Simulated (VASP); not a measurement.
# DyAs (Fm-3m) in VASP: further runs

The runs below take DyAs through single point, with PBEsol.

Program: VASP 6.6.1. These are calculated values, not measurements. Logs are shortened: lines on timing, memory, paths and dates and some standing lists are left out, and cuts for length are marked.

**1. Starting point**

Symmetry: Fm-3m, No. 225, cubic system. Conventional cell: a = 5.780 Å, b = 5.780 Å, c = 5.780 Å, α = 90.00°, β = 90.00°, γ = 90.00°. Dy (site symmetry m-3m) has 6 As at 2.89 Å as nearest neighbours. As (site symmetry m-3m) is surrounded by 6 Dy at 2.89 Å.

**2. Single point, PBEsol, collinear spin, ferromagnetic start**

Contents of INCAR:

```
SYSTEM = DyAs
ADDGRID  = .FALSE.      
ALGO     = Normal         ! electronic algorithm
EDIFF    = 1E-6           ! SCF threshold, eV
ENCUT    = 280            ! plane-wave cutoff, eV
GGA      = PS             ! functional
ISIF     = 2              ! what is computed and relaxed
ISMEAR   = 1              ! smearing method
ISPIN    = 2              ! spin polarisation
LASPH    = .TRUE.         ! aspherical terms in the spheres
LCHARG   = .FALSE.        ! write CHGCAR
LMAXMIX  = 6              ! l up to which the mixer works
LORBIT   = 11             ! projections on sites
LREAL    = .FALSE.        ! projectors in reciprocal space
LWAVE    = .FALSE.        ! write WAVECAR
MAGMOM   = 5 0            ! initial moments
NBANDS   = 24             ! bands
NELM     = 100            ! most SCF steps
PREC     = Accurate       ! precision mode
SIGMA    = 0.15           ! smearing width, eV
```

Contents of KPOINTS:

```
k-points
0
G
  5 5 5
  0 0 0
```

Contents of POSCAR:

```
DyAs
1.0
    0.0000000000      2.8900000000      2.8900000000
    2.8900000000      0.0000000000      2.8900000000
    2.8900000000      2.8900000000      0.0000000000
Dy As
1 1
Direct
    0.0000000000      0.0000000000      0.0000000000
    0.5000000000      0.5000000000      0.5000000000
```

Potentials or basis: VASP PAW PBE potentials, release 64 (Dy, As).

Launch:

```sh
> cat potpaw_PBE.64/Dy/POTCAR potpaw_PBE.64/As/POTCAR > POTCAR
> mpirun -np 1 vasp_std > vasp.out
```

OUTCAR:

```text
SYSTEM = DyAs
   EDIFF = 1E-6
   ENCUT = 280
   GGA = PS
   ISIF = 2
   ISMEAR = 1
   ISPIN = 2
   LASPH = .TRUE.
   LORBIT = 11
   LREAL = .FALSE.
   NELM = 100
   PREC = Accurate

 Found     10 irreducible k-points:

 Following reciprocal coordinates:
            Coordinates               Weight
  0.000000  0.000000  0.000000      1.000000
  0.200000  0.000000  0.000000      8.000000
  0.400000  0.000000  0.000000      8.000000
  0.200000  0.200000  0.000000      6.000000
  0.400000  0.200000  0.000000     24.000000
 -0.400000  0.200000  0.000000     24.000000
   k-points           NKPTS =     10   k-points in BZ     NKDIM =     10   number of bands    NBANDS=     24
   number of dos      NEDOS =    301   number of ions     NIONS =      2
   total plane-waves  NPLWV =  13824
   dimension x,y,z NGX =    24 NGY =   24 NGZ =   24
   dimension x,y,z NGXF=    48 NGYF=   48 NGZF=   48
   ions per type =               1   1
   NGX,Y,Z   is equivalent  to a cutoff of   9.76,  9.76,  9.76 a.u.
   NGXF,Y,Z  is equivalent  to a cutoff of  19.52, 19.52, 19.52 a.u.
 SYSTEM =  DyAs
   PREC   = accura    normal or accurate (medium, high low for compatibility)
   ISTART =      0    job   : 0-new  1-cont  2-samecut
   ICHARG =      2    charge: 1-file 2-atom 10-const
   ISPIN  =      2    spin polarized calculation?
   LNONCOLLINEAR =      F non collinear calculations
   LSORBIT =      F    spin-orbit coupling
   LASPH  =      T    aspherical Exc in radial PAW
   ENCUT  =  280.0 eV  20.58 Ry    4.54 a.u.   5.58  5.58  5.58*2*pi/ulx,y,z
   NELM   =    100;   NELMIN=  2; NELMDL= -5     # of ELM steps
   EDIFF  = 0.1E-05   stopping-criterion for ELM
   LREAL  =      F    real-space projection
   EDIFFG = 0.1E-04   stopping-criterion for IOM
   NSW    =      0    number of steps for IOM
   IBRION =     -1    ionic relax: 0-MD 1-quasi-New 2-CG
   NFREE  =      0    steps in history (QN), initial steepest desc. (CG)
   ISIF   =      2    stress and relaxation
   ISYM   =      2    0-nonsym 1-usesym 2-fastsym
   POTIM  = 0.5000    time-step for ionic-motion
   TEBEG  =    0.0;   TEEND  =   0.0 temperature during run
   PSTRESS=    0.0 pullay stress
   NELECT =      25.0000    total number of electrons
   NUPDOWN=      -1.0000    fix difference up-down
   EMIN   =  10.00;   EMAX   =-10.00  energy-range for DOS
   EFERMI =   0.00;   METHOD = LEGACY
   ISMEAR =     1;   SIGMA  =   0.15  broadening in eV -4-tet -1-fermi 0-gaus
   EFERMI_NEDOS =   21; number of points for ismear=-14 and -15
   IALGO  =     38    algorithm
   IMIX   =      4    mixing-type and parameters
     AMIX     =   0.40;   BMIX     =  1.00
     AMIX_MAG =   1.60;   BMIX_MAG =  1.00
  volume/ion in A,a.u.               =      24.14       162.89
  Fermi-wavevector in a.u.,A,eV,Ry     =   1.314661  2.484348 23.515392  1.728333
  Thomas-Fermi vector in A             =   2.444898
   LORBIT       =     11    0 simple, 1 ext, 2 COOP (PROOUT), +10 PAW based schemes
   GGA     = PS    functional components
   LHFCALC =     F    Hartree Fock is set to
   AEXX    =    0.0000 exact exchange contribution
   IVDW    =     0    specifies the selected vdW correction
   LEPSILON=     F    determine dielectric tensor
   LRPA    =     F    only Hartree local field effects (RPA)
 spin polarized calculation
 Methfessel and Paxton  Order N= 1 SIGMA  =   0.15
  energy-cutoff  :      280.00
  volume of cell :       48.28
 maximum number of plane-waves:       531
 NGX is ok and might be reduce to    24
   NGX = 11   NGY = 11   NGZ = 11

 number of electron      25.0000013 magnetization       4.8616973

 Free energy of the ion-electron system (eV)
  ---------------------------------------------------
  ext. energy  EPLUGINS =         0.00000000
  ---------------------------------------------------
  free energy    TOTEN  =       -15.99041444 eV

  energy without entropy =      -15.96363639  energy(sigma->0) =      -15.98148842

 E-fermi :   3.2783     XC(G=0): -10.5931

 val. band max:        3.2734869411   @ k =  -0.2000   0.2000   0.0000
 cond. band min:       3.2842804279   @ k =   0.2000   0.2000   0.0000
 fundamental gap:      0.0107934868
 Fermi energy:         3.2783107148

 spin component 1

 k-point     1 :       0.0000    0.0000    0.0000
  band No.  band energies     occupation
      1     -43.4642      1.00000
      2     -19.1379      1.00000
      3     -19.1379      1.00000
      4     -19.1379      1.00000
      5      -7.5055      1.00000
      6      -0.4436      1.00000
[... 16 lines left out ...]
     23      18.2937      0.00000
     24      18.2937      0.00000

 k-point     2 :       0.2000    0.0000    0.0000
  band No.  band energies     occupation
      1     -43.4612      1.00000
      2     -19.2193      1.00000
      3     -19.1433      1.00000
      4     -19.1433      1.00000
      5      -7.0477      1.00000
      6      -0.4718      1.00000
[... 16 lines left out ...]
     23      14.9683      0.00000
     24      15.6587      0.00000

 k-point     3 :       0.4000    0.0000    0.0000
  band No.  band energies     occupation
      1     -43.4562      1.00000
      2     -19.3494      1.00000
      3     -19.1524      1.00000
      4     -19.1523      1.00000
      5      -6.1299      1.00000
      6      -0.6931      1.00000
[... 16 lines left out ...]
     23      12.6101      0.00000
     24      14.3041      0.00000

 k-point     4 :       0.2000    0.2000    0.0000
  band No.  band energies     occupation
      1     -43.4601      1.00000
      2     -19.2097      1.00000
      3     -19.1628      1.00000
      4     -19.1628      1.00000
      5      -6.9777      1.00000
      6      -0.4432      1.00000
[... 16 lines left out ...]
     23      14.0816      0.00000
     24      15.0694      0.00000

 k-point     5 :       0.4000    0.2000    0.0000
  band No.  band energies     occupation
      1     -43.4558      1.00000
      2     -19.3011      1.00000
      3     -19.1824      1.00000
      4     -19.1753      1.00000
      5      -6.4006      1.00000
      6      -0.4435      1.00000
[... 16 lines left out ...]
     23      13.6563      0.00000
     24      14.7286      0.00000

 k-point     6 :      -0.4000    0.2000    0.0000
  band No.  band energies     occupation
      1     -43.4542      1.00000
      2     -19.3352      1.00000
      3     -19.2105      1.00000
      4     -19.1661      1.00000
      5      -6.0626      1.00000
      6      -0.3926      1.00000
[... 16 lines left out ...]
     23      13.8506      0.00000
     24      13.9485      0.00000

 [... further k-points ...]

 spin component 2

 k-point     1 :       0.0000    0.0000    0.0000
  band No.  band energies     occupation
      1     -41.3468      1.00000
      2     -17.6096      1.00000
      3     -17.6096      1.00000
      4     -17.6096      1.00000
      5      -7.4404      1.00000
      6       3.0394      1.02340
[... 16 lines left out ...]
     23      18.8252      0.00000
     24      18.8252      0.00000

 k-point     2 :       0.2000    0.0000    0.0000
  band No.  band energies     occupation
      1     -41.3430      1.00000
      2     -17.7152      1.00000
      3     -17.6163      1.00000
      4     -17.6163      1.00000
      5      -6.9642      1.00000
      6       1.6308      1.00000
[... 16 lines left out ...]
     23      15.3477      0.00000
     24      16.1122      0.00000

 k-point     3 :       0.4000    0.0000    0.0000
  band No.  band energies     occupation
      1     -41.3368      1.00000
      2     -17.8796      1.00000
      3     -17.6274      1.00000
      4     -17.6274      1.00000
      5      -6.0211      1.00000
      6      -0.4122      1.00000
[... 16 lines left out ...]
     23      13.0659      0.00000
     24      14.6293      0.00000

 k-point     4 :       0.2000    0.2000    0.0000
  band No.  band energies     occupation
      1     -41.3417      1.00000
      2     -17.7023      1.00000
      3     -17.6407      1.00000
      4     -17.6407      1.00000
      5      -6.8972      1.00000
      6       1.2385      1.00000
[... 16 lines left out ...]
     23      14.6704      0.00000
     24      15.4580      0.00000

 k-point     5 :       0.4000    0.2000    0.0000
  band No.  band energies     occupation
      1     -41.3362      1.00000
      2     -17.8174      1.00000
      3     -17.6649      1.00000
      4     -17.6567      1.00000
      5      -6.3174      1.00000
      6       0.3371      1.00000
[... 16 lines left out ...]
     23      13.9087      0.00000
     24      15.1443      0.00000

 k-point     6 :      -0.4000    0.2000    0.0000
  band No.  band energies     occupation
      1     -41.3342      1.00000
      2     -17.8597      1.00000
      3     -17.6995      1.00000
      4     -17.6440      1.00000
      5      -5.9737      1.00000
      6      -0.1600      1.00000
[... 16 lines left out ...]
     23      14.2245      0.00000
     24      14.3734      0.00000

 [... further k-points ...]

------------------------ aborting loop because EDIFF is reached ----------------------------------------

  FORCE on cell =-STRESS in cart. coord.  units (eV):
  Direction    XX          YY          ZZ          XY          YZ          ZX
  --------------------------------------------------------------------------------------
  -------------------------------------------------------------------------------------
  Total       -0.6880325     -0.6880325     -0.6880325      0.0000000      0.0000000     -0.0000000
  in kB      -22.8347353    -22.8347353    -22.8347353      0.0000000      0.0000000     -0.0000000
  external PRESSURE =     -22.8347353 kB  Pullay stress =       0.0000000 kB

 VOLUME and BASIS-vectors are now :
 -----------------------------------------------------------------------------
  energy-cutoff  :      280.00
  volume of cell :       48.28
      direct lattice vectors                 reciprocal lattice vectors
     0.000000000  2.890000000  2.890000000    -0.173010381  0.173010381  0.173010381
     2.890000000  0.000000000  2.890000000     0.173010381 -0.173010381  0.173010381
     2.890000000  2.890000000  0.000000000     0.173010381  0.173010381 -0.173010381

 POSITION                                       TOTAL-FORCE (eV/Angst)
 -----------------------------------------------------------------------------------
      0.00000      0.00000      0.00000         0.000000      0.000000      0.000000
      2.89000      2.89000      2.89000         0.000000      0.000000      0.000000
 -----------------------------------------------------------------------------------
    total drift:                                0.000000     -0.000000     -0.000000

  FREE ENERGIE OF THE ION-ELECTRON SYSTEM (eV)
  ---------------------------------------------------
  free  energy   TOTEN  =       -15.9904144354 eV

  energy  without entropy=      -15.9636363893  energy(sigma->0) =      -15.98148842

 total charge

# of ion       s       p       d       f       tot
--------------------------------------------------
    1        2.089   5.850   0.564   9.187  17.690
    2        1.214   1.646   0.015   0.000   2.874
--------------------------------------------------
tot          3.303   7.496   0.578   9.187  20.564

 magnetization (x)

# of ion       s       p       d       f       tot
--------------------------------------------------
    1        0.004  -0.045   0.057   4.718   4.734
    2       -0.003  -0.000   0.002   0.000  -0.002
--------------------------------------------------
tot          0.001  -0.045   0.059   4.718   4.733
```

It took 18 s on 1 thread of Intel Xeon 6975P-C (Granite Rapids), shared host; peak memory 0.16 GiB.

The run converged, but a check on its numbers failed (symmetry, net force, bounds or a known fault of this set-up), so they aren't taken as properties of the crystal.

Caveat: the k mesh is coarse (spacing up to 0.38 Å⁻¹), so the values aren't converged; the cutoff lies under the usual one of these potentials, so the numbers hold a large basis-set error; the magnetic or orbital state may not be the lowest; the PAW data sets were made with another functional, which shifts forces and pressure a little; spin-orbit coupling is left out, which moves the levels of the heavy elements; without U or exact exchange the f levels are misplaced, which can shift volumes.

(Continued in part 2 of 2.)
